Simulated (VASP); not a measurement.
# YCo5 (P6/mmm) in VASP: reference runs

Aim: a first look at YCo5 with PBE, on the cell as given and on a disturbed one.

Program: VASP 6.6.1. These are calculated values, not measurements. Logs are shortened: lines on timing, memory, paths and dates and some standing lists are left out, and cuts for length are marked.

### 1 Starting point

Symmetry: P6/mmm, No. 191, hexagonal system. The conventional cell has a = 4.942 Å, b = 4.942 Å, c = 3.976 Å, α = 90.00°, β = 90.00°, γ = 120.00°. Y (site symmetry 6/mmm) has 18 Co at 2.85 to 3.17 Å as nearest neighbours. Co (site symmetry mmm) has 8 Co at 2.45 to 2.47 Å as nearest neighbours. Around Co (site symmetry -6m2) lie 6 Co at 2.45 Å.

### 2 Single point, PBE, collinear spin, ferromagnetic start

INCAR reads:

```
PREC = Accurate ; ENCUT = 520
EDIFF = 1E-7 ; ISMEAR = -1
SIGMA = 0.05 ; LREAL = F
LASPH = T ; NELM = 150
ALGO = Normal ; ISIF = 2
LWAVE = F ; LCHARG = F
ISPIN = 2 ; MAGMOM = 0 2 2 2 2 2
LORBIT = 11 ; LMAXMIX = 4
GGA = PE ; NBANDS = 41
```

KPOINTS reads:

```
regular mesh
0
Gamma
  6 6 7
```

POSCAR reads:

```
YCo5
1.0
    4.9420000000      0.0000000000      0.0000000000
   -2.4710000000      4.2798975455      0.0000000000
    0.0000000000      0.0000000000      3.9760000000
Y Co
1 5
Direct
    0.0000000000      0.0000000000      0.0000000000
    0.0000000000      0.5000000000      0.5000000000
    0.5000000000      0.5000000000      0.5000000000
    0.5000000000      0.0000000000      0.5000000000
    0.6666666667      0.3333333333      0.0000000000
    0.3333333333      0.6666666667      0.0000000000
```

Potentials or basis: VASP PAW PBE potentials, release 64 (Y_sv, Co).

Command:

```console
> cat potpaw_PBE.64/Y_sv/POTCAR potpaw_PBE.64/Co/POTCAR > POTCAR
> mpirun -np 1 vasp_std > vasp.out
```

OUTCAR:

```text
PREC = Accurate
   ENCUT = 520
   EDIFF = 1E-7
   ISMEAR = -1
   LREAL = F
   LASPH = T
   NELM = 150
   ISIF = 2
   ISPIN = 2
   LORBIT = 11
   GGA = PE

 ion  position               nearest neighbor table
   1  0.000  0.000  0.000-   5 2.85   6 2.85   6 2.85   5 2.85   5 2.85   6 2.85   2 3.17   3 3.17
                             2 3.17   2 3.17   2 3.17   3 3.17   3 3.17   3 3.17   4 3.17   4 3.17
   2  0.000  0.500  0.500-   5 2.45   6 2.45   5 2.45   6 2.45   4 2.47   4 2.47   3 2.47   3 2.47
                             1 3.17   1 3.17   1 3.17   1 3.17
   3  0.500  0.500  0.500-   5 2.45   6 2.45   5 2.45   6 2.45   4 2.47   4 2.47   2 2.47   2 2.47
                             1 3.17   1 3.17   1 3.17   1 3.17
   4  0.500  0.000  0.500-   5 2.45   6 2.45   5 2.45   6 2.45   2 2.47   3 2.47   3 2.47   2 2.47
                             1 3.17   1 3.17   1 3.17   1 3.17
   5  0.667  0.333  0.000-   4 2.45   4 2.45   2 2.45   2 2.45   3 2.45   3 2.45   6 2.85   1 2.85
                             6 2.85   1 2.85   1 2.85   6 2.85
   6  0.333  0.667  0.000-   4 2.45   4 2.45   2 2.45   2 2.45   3 2.45   3 2.45   5 2.85   1 2.85
                             5 2.85   1 2.85   1 2.85   5 2.85

  LATTYP: Found a hexagonal cell.
 ALAT       =     4.9420000000
 C/A-ratio  =     0.8045325779

  Lattice vectors:

 A1 = (   4.9420000000,   0.0000000000,   0.0000000000)
 A2 = (  -2.4710000000,   4.2798975455,   0.0000000000)
 A3 = (   0.0000000000,   0.0000000000,   3.9760000000)

Analysis of symmetry for initial positions (statically):
=====================================================================
 Subroutine PRICEL returns:
 Original cell was already a primitive cell.

 Routine SETGRP: Setting up the symmetry group for a
 hexagonal supercell.

 Subroutine GETGRP returns: Found 24 space group operations
 (whereof 24 operations were pure point group operations)
 out of a pool of 24 trial point group operations.

The static configuration has the point symmetry D_6h.

Analysis of symmetry for dynamics (positions and initial velocities):
=====================================================================
 Subroutine PRICEL returns:
 Original cell was already a primitive cell.

 Routine SETGRP: Setting up the symmetry group for a
 hexagonal supercell.

 Subroutine GETGRP returns: Found 24 space group operations
 (whereof 24 operations were pure point group operations)
 out of a pool of 24 trial point group operations.

The dynamic configuration has the point symmetry D_6h.

Analysis of structural, dynamic, and magnetic symmetry:
=====================================================================
 Subroutine PRICEL returns:
 Original cell was already a primitive cell.

 Routine SETGRP: Setting up the symmetry group for a
 hexagonal supercell.

 Subroutine GETGRP returns: Found 24 space group operations
 (whereof 24 operations were pure point group operations)
 out of a pool of 24 trial point group operations.

The overall configuration has the point symmetry D_6h.

 Subroutine INISYM returns: Found 24 space group operations
 (whereof 24 operations are pure point group operations),
 and found     1 'primitive' translations

----------------------------------------------------------------------------------------

                                     Primitive cell

  volume of cell :      84.0974

  direct lattice vectors                    reciprocal lattice vectors
     4.942000000  0.000000000  0.000000000     0.202347228  0.116825226  0.000000000
    -2.471000000  4.279897545  0.000000000     0.000000000  0.233650453  0.000000000
     0.000000000  0.000000000  3.976000000     0.000000000  0.000000000  0.251509054

  length of vectors
     4.942000000  4.942000000  3.976000000     0.233650453  0.233650453  0.251509054

  position of ions in fractional coordinates (direct lattice)
[... 66 lines left out ...]
  0.166667 -0.000000  0.428571     12.000000
  0.333333  0.000000  0.428571     12.000000
 [... further k-points ...]
   k-points           NKPTS =     28   k-points in BZ     NKDIM =     28   number of bands    NBANDS=     41
   number of dos      NEDOS =    301   number of ions     NIONS =      6
   total plane-waves  NPLWV =  48000
   dimension x,y,z NGX =    40 NGY =   40 NGZ =   30
   dimension x,y,z NGXF=    80 NGYF=   80 NGZF=   60
   ions per type =               1   5
   NGX,Y,Z   is equivalent  to a cutoff of  13.46, 13.46, 12.54 a.u.
   NGXF,Y,Z  is equivalent  to a cutoff of  26.91, 26.91, 25.09 a.u.
 SYSTEM =  unknown system
   PREC   = accura    normal or accurate (medium, high low for compatibility)
   ISTART =      0    job   : 0-new  1-cont  2-samecut
   ICHARG =      2    charge: 1-file 2-atom 10-const
   ISPIN  =      2    spin polarized calculation?
   LNONCOLLINEAR =      F non collinear calculations
   LSORBIT =      F    spin-orbit coupling
   LASPH  =      T    aspherical Exc in radial PAW
   ENCUT  =  520.0 eV  38.22 Ry    6.18 a.u.   9.19  9.19  7.39*2*pi/ulx,y,z
   NELM   =    150;   NELMIN=  2; NELMDL= -5     # of ELM steps
   EDIFF  = 0.1E-06   stopping-criterion for ELM
   LREAL  =      F    real-space projection
   EDIFFG = 0.1E-05   stopping-criterion for IOM
   NSW    =      0    number of steps for IOM
   IBRION =     -1    ionic relax: 0-MD 1-quasi-New 2-CG
   NFREE  =      0    steps in history (QN), initial steepest desc. (CG)
   ISIF   =      2    stress and relaxation
   ISYM   =      2    0-nonsym 1-usesym 2-fastsym
   POTIM  = 0.5000    time-step for ionic-motion
   TEBEG  =    0.0;   TEEND  =   0.0 temperature during run
   PSTRESS=    0.0 pullay stress
   NELECT =      56.0000    total number of electrons
   NUPDOWN=      -1.0000    fix difference up-down
   EMIN   =  10.00;   EMAX   =-10.00  energy-range for DOS
   EFERMI =   0.00;   METHOD = LEGACY
   ISMEAR =    -1;   SIGMA  =   0.05  broadening in eV -4-tet -1-fermi 0-gaus
   EFERMI_NEDOS =   21; number of points for ismear=-14 and -15
   IALGO  =     38    algorithm
   IMIX   =      4    mixing-type and parameters
     AMIX     =   0.40;   BMIX     =  1.00
     AMIX_MAG =   1.60;   BMIX_MAG =  1.00
  volume/ion in A,a.u.               =      14.02        94.59
  Fermi-wavevector in a.u.,A,eV,Ry     =   1.429585  2.701524 27.806411  2.043714
  Thomas-Fermi vector in A             =   2.549523
   LORBIT       =     11    0 simple, 1 ext, 2 COOP (PROOUT), +10 PAW based schemes
   GGA     = PE    functional components
   LHFCALC =     F    Hartree Fock is set to
   AEXX    =    0.0000 exact exchange contribution
   IVDW    =     0    specifies the selected vdW correction
   LEPSILON=     F    determine dielectric tensor
   LRPA    =     F    only Hartree local field effects (RPA)
 spin polarized calculation
  energy-cutoff  :      520.00
  volume of cell :       84.10
 maximum number of plane-waves:      2301
 NGX is ok and might be reduce to    40
   NGX = 19   NGY = 19   NGZ = 15

 number of electron      56.0000000 magnetization      10.0000000

 number of electron      55.9999983 magnetization       7.1937382

 Free energy of the ion-electron system (eV)
  ---------------------------------------------------
  ext. energy  EPLUGINS =         0.00000000
  ---------------------------------------------------
  free energy    TOTEN  =       -42.29537451 eV

  energy without entropy =      -42.21150424  energy(sigma->0) =      -42.25343937

 E-fermi :   7.7381     XC(G=0): -12.1644

 val. band max:        7.7359070006   @ k =   0.3333   0.1667   0.2857
 cond. band min:       7.7382638102   @ k =   0.3333   0.0000   0.0000
 fundamental gap:      0.0023568096
 Fermi energy:         7.7380661894

 spin component 1

 k-point     1 :       0.0000    0.0000    0.0000
  band No.  band energies     occupation
      1     -34.1526      1.00000
      2     -14.1947      1.00000
      3     -14.1947      1.00000
      4     -14.1436      1.00000
      5      -0.0535      1.00000
      6       2.8095      1.00000
[... 1021 lines left out ...]
     39      12.9222      0.00000
     40      13.9776      0.00000

 [... further k-points ...]

 spin component 2

 k-point     1 :       0.0000    0.0000    0.0000
  band No.  band energies     occupation
      1     -34.2738      1.00000
      2     -14.3502      1.00000
      3     -14.3502      1.00000
      4     -14.2912      1.00000
      5      -0.0525      1.00000
      6       3.8914      1.00000
[... 1021 lines left out ...]
     39      12.9452      0.00000
     40      14.0121      0.00000

 [... further k-points ...]

 [bands above 40 left out]

------------------------ aborting loop because EDIFF is reached ----------------------------------------

  FORCE on cell =-STRESS in cart. coord.  units (eV):
  Direction    XX          YY          ZZ          XY          YZ          ZX
  --------------------------------------------------------------------------------------
  -------------------------------------------------------------------------------------
  Total       -1.1798670     -1.1798670     -1.7827484     -0.0000000      0.0000000      0.0000000
  in kB      -22.4781803    -22.4781803    -33.9639471     -0.0000000      0.0000000      0.0000000
  external PRESSURE =     -26.3067693 kB  Pullay stress =       0.0000000 kB

 VOLUME and BASIS-vectors are now :
 -----------------------------------------------------------------------------
  energy-cutoff  :      520.00
  volume of cell :       84.10
      direct lattice vectors                 reciprocal lattice vectors
     4.942000000  0.000000000  0.000000000     0.202347228  0.116825226  0.000000000
    -2.471000000  4.279897545  0.000000000     0.000000000  0.233650453  0.000000000
     0.000000000  0.000000000  3.976000000     0.000000000  0.000000000  0.251509054

 POSITION                                       TOTAL-FORCE (eV/Angst)
 -----------------------------------------------------------------------------------
      0.00000      0.00000      0.00000         0.000000      0.000000      0.000000
     -1.23550      2.13995      1.98800         0.000000      0.000000      0.000000
      1.23550      2.13995      1.98800         0.000000      0.000000      0.000000
      2.47100      0.00000      1.98800         0.000000      0.000000      0.000000
      2.47100      1.42663      0.00000         0.000000     -0.000000      0.000000
     -0.00000      2.85327      0.00000        -0.000000      0.000000      0.000000
 -----------------------------------------------------------------------------------
    total drift:                               -0.000000     -0.000000     -0.000000

  FREE ENERGIE OF THE ION-ELECTRON SYSTEM (eV)
  ---------------------------------------------------
  free  energy   TOTEN  =       -42.2953745136 eV

  energy  without entropy=      -42.2115042364  energy(sigma->0) =      -42.25343937

 total charge

# of ion       s       p       d       f       tot
--------------------------------------------------
    1        2.225   6.410   1.016   0.048   9.699
    2        0.506   0.468   7.230   0.000   8.204
    3        0.506   0.468   7.230   0.000   8.204
    4        0.506   0.468   7.230   0.000   8.204
    5        0.504   0.453   7.260   0.000   8.217
    6        0.504   0.453   7.260   0.000   8.217
--------------------------------------------------
tot          4.751   8.719  37.227   0.048  50.746

 magnetization (x)

# of ion       s       p       d       f       tot
--------------------------------------------------
    1       -0.016  -0.083  -0.220  -0.002  -0.321
    2       -0.004  -0.035   1.602   0.000   1.562
    3       -0.004  -0.035   1.602   0.000   1.562
    4       -0.004  -0.035   1.602   0.000   1.562
    5        0.004  -0.041   1.567   0.000   1.530
    6        0.004  -0.041   1.567   0.000   1.530
--------------------------------------------------
tot         -0.021  -0.272   7.721  -0.002   7.425
```

Wall time 5.9 min (1 thread of Intel Xeon Platinum 8488C (Sapphire Rapids), shared host); peak memory 0.35 GiB.

What came out:

| Property | Result |
| --- | --- |
| Free energy | -42.2954 eV |
| Pressure | -2.6 GPa |
| Band gap on the k mesh | none (metal or under the smearing width) |
| Net moment | 7.19 μB per cell |
| Site moments | Y -0.32; Co +1.56, +1.53 μB |
| Valence electrons inside the program's atomic spheres | Y 9.70; Co 8.20, 8.22 |

Stress tensor (GPa, compression positive):
```
-2.25  0.00  0.00
 0.00 -2.25  0.00
 0.00  0.00 -3.40
```

### 3 Single point, PBE, collinear spin, ferromagnetic start (atoms moved at random, drawn with an rms of 0.05 Å)

INCAR reads:

```
SYSTEM = YCo5
  PREC = Accurate
  ENCUT = 520
  EDIFF = 1E-7
  ISMEAR = -1
  SIGMA = 0.05
  LREAL = .FALSE.
  LASPH = .TRUE.
  NELM = 100
  ALGO = Normal
  ISIF = 2
  LWAVE = .FALSE.
  LCHARG = .FALSE.
  ISPIN = 2
  MAGMOM = 0 2 2 2 2 2
  LORBIT = 11
  LMAXMIX = 4
  GGA = PE
  NBANDS = 41
```

KPOINTS reads:

```
regular mesh
0
G
  6 6 7
  0 0 0
```

POSCAR reads:

```
YCo5
1.0
    4.9420000000      0.0000000000      0.0000000000
   -2.4710000000      4.2798975455      0.0000000000
    0.0000000000      0.0000000000      3.9760000000
Y Co
1 5
Direct
   -0.0056310000     -0.0050540000     -0.0035240000
    0.0036730000      0.5039860000      0.5194380000
    0.5024080000      0.5022930000      0.5010630000
    0.4990030000     -0.0105380000      0.4966680000
    0.6632170000      0.3445460000      0.0010940000
    0.3226080000      0.6634500000      0.0041490000
```

Potentials or basis: VASP PAW PBE potentials, release 64 (Y_sv, Co).

Command:

```console
> cat potpaw_PBE.64/Y_sv/POTCAR potpaw_PBE.64/Co/POTCAR > POTCAR
> mpirun -np 1 vasp_std > vasp.out
```

OUTCAR:

```text
SYSTEM = YCo5
   PREC = Accurate
   ENCUT = 520
   EDIFF = 1E-7
   ISMEAR = -1
   LREAL = .FALSE.
   LASPH = .TRUE.
   NELM = 100
   ISIF = 2
   ISPIN = 2
   LORBIT = 11
   GGA = PE

 ion  position               nearest neighbor table
   1  0.994  0.995  0.996-   5 2.78   6 2.82   6 2.86   5 2.86   6 2.88   5 2.91   2 3.10   3 3.13
                             2 3.13   4 3.14   4 3.14   3 3.15   3 3.19   4 3.20   4 3.20   3 3.21
   2  0.004  0.504  0.519-   6 2.36   5 2.41   4 2.43   6 2.46   3 2.47   3 2.47   4 2.52   5 2.52
                             1 3.10   1 3.13   1 3.21   1 3.25
   3  0.502  0.502  0.501-   5 2.41   5 2.41   4 2.42   6 2.46   2 2.47   2 2.47   6 2.48   4 2.53
                             1 3.13   1 3.15   1 3.19   1 3.21
   4  0.499  0.989  0.497-   6 2.41   3 2.42   2 2.43   6 2.45   5 2.49   5 2.52   2 2.52   3 2.53
                             1 3.14   1 3.14   1 3.20   1 3.20
   5  0.663  0.345  0.001-   2 2.41   3 2.41   3 2.41   4 2.49   4 2.52   2 2.52   1 2.78   6 2.82
                             6 2.82   1 2.86   1 2.91   6 2.92
[... 2300 lines left out ...]
  in kB      -20.6474994    -17.3214723    -31.2469510      0.8345286      0.5673917      0.8090267
  external PRESSURE =     -23.0719743 kB  Pullay stress =       0.0000000 kB

 VOLUME and BASIS-vectors are now :
 -----------------------------------------------------------------------------
  energy-cutoff  :      520.00
  volume of cell :       84.10
      direct lattice vectors                 reciprocal lattice vectors
     4.942000000  0.000000000  0.000000000     0.202347228  0.116825226  0.000000000
    -2.471000000  4.279897545  0.000000000     0.000000000  0.233650453  0.000000000
     0.000000000  0.000000000  3.976000000     0.000000000  0.000000000  0.251509054

 POSITION                                       TOTAL-FORCE (eV/Angst)
 -----------------------------------------------------------------------------------
      2.45566      4.25827      3.96199        -0.047533      0.310614      0.106293
     -1.22720      2.15701      2.06529        -0.185896     -0.276080     -0.484384
      1.24173      2.14976      1.99223         0.044052     -0.161463      0.023904
      0.02111      4.23480      1.97475        -0.071591      0.468733      0.130632
      2.42625      1.47462      0.00435         0.113189     -0.229410      0.132968
     -0.04506      2.83950      0.01650         0.147779     -0.112393      0.090586
 -----------------------------------------------------------------------------------
    total drift:                               -0.000077     -0.000071      0.000452

  FREE ENERGIE OF THE ION-ELECTRON SYSTEM (eV)
  ---------------------------------------------------
  free  energy   TOTEN  =       -42.2486372943 eV

  energy  without entropy=      -42.1694479551  energy(sigma->0) =      -42.20904262

 total charge

# of ion       s       p       d       f       tot
--------------------------------------------------
    1        2.226   6.411   1.019   0.048   9.704
    2        0.510   0.473   7.235   0.000   8.217
    3        0.509   0.472   7.233   0.000   8.214
    4        0.503   0.459   7.232   0.000   8.194
    5        0.502   0.448   7.258   0.000   8.207
    6        0.508   0.460   7.268   0.000   8.236
--------------------------------------------------
tot          4.757   8.723  37.244   0.048  50.772

 magnetization (x)

# of ion       s       p       d       f       tot
--------------------------------------------------
    1       -0.016  -0.083  -0.220  -0.003  -0.321
    2       -0.005  -0.036   1.596   0.000   1.555
    3       -0.005  -0.036   1.597   0.000   1.557
    4       -0.004  -0.035   1.599   0.000   1.560
    5        0.004  -0.041   1.577   0.000   1.539
    6        0.004  -0.042   1.553   0.000   1.515
--------------------------------------------------
tot         -0.022  -0.272   7.702  -0.003   7.406
```

Run time: 25 min. Hardware: 1 thread of Intel Xeon Platinum 8488C (Sapphire Rapids), shared host; peak memory 0.72 GiB.

What came out:

- Free energy: -42.2486 eV
- Pressure: -2.3 GPa
- Largest force: 0.588 eV/Å
- Band gap on the k mesh: none (metal or under the smearing width)
- Net moment: 7.18 μB per cell
- Site moments: Y -0.32; Co +1.55, +1.56, +1.54, +1.51 μB
- Valence electrons inside the program's atomic spheres: Y 9.70; Co 8.22, 8.21, 8.19, 8.24

Forces on the atoms (eV/Å):
```
Y   -0.048  0.311  0.106
Co  -0.186 -0.276 -0.484
Co   0.044 -0.161  0.024
Co  -0.072  0.469  0.131
Co   0.113 -0.229  0.133
Co   0.148 -0.112  0.091
```

Stress tensor (GPa, compression positive):
```
-2.06  0.08  0.08
 0.08 -1.73  0.06
 0.08  0.06 -3.12
```
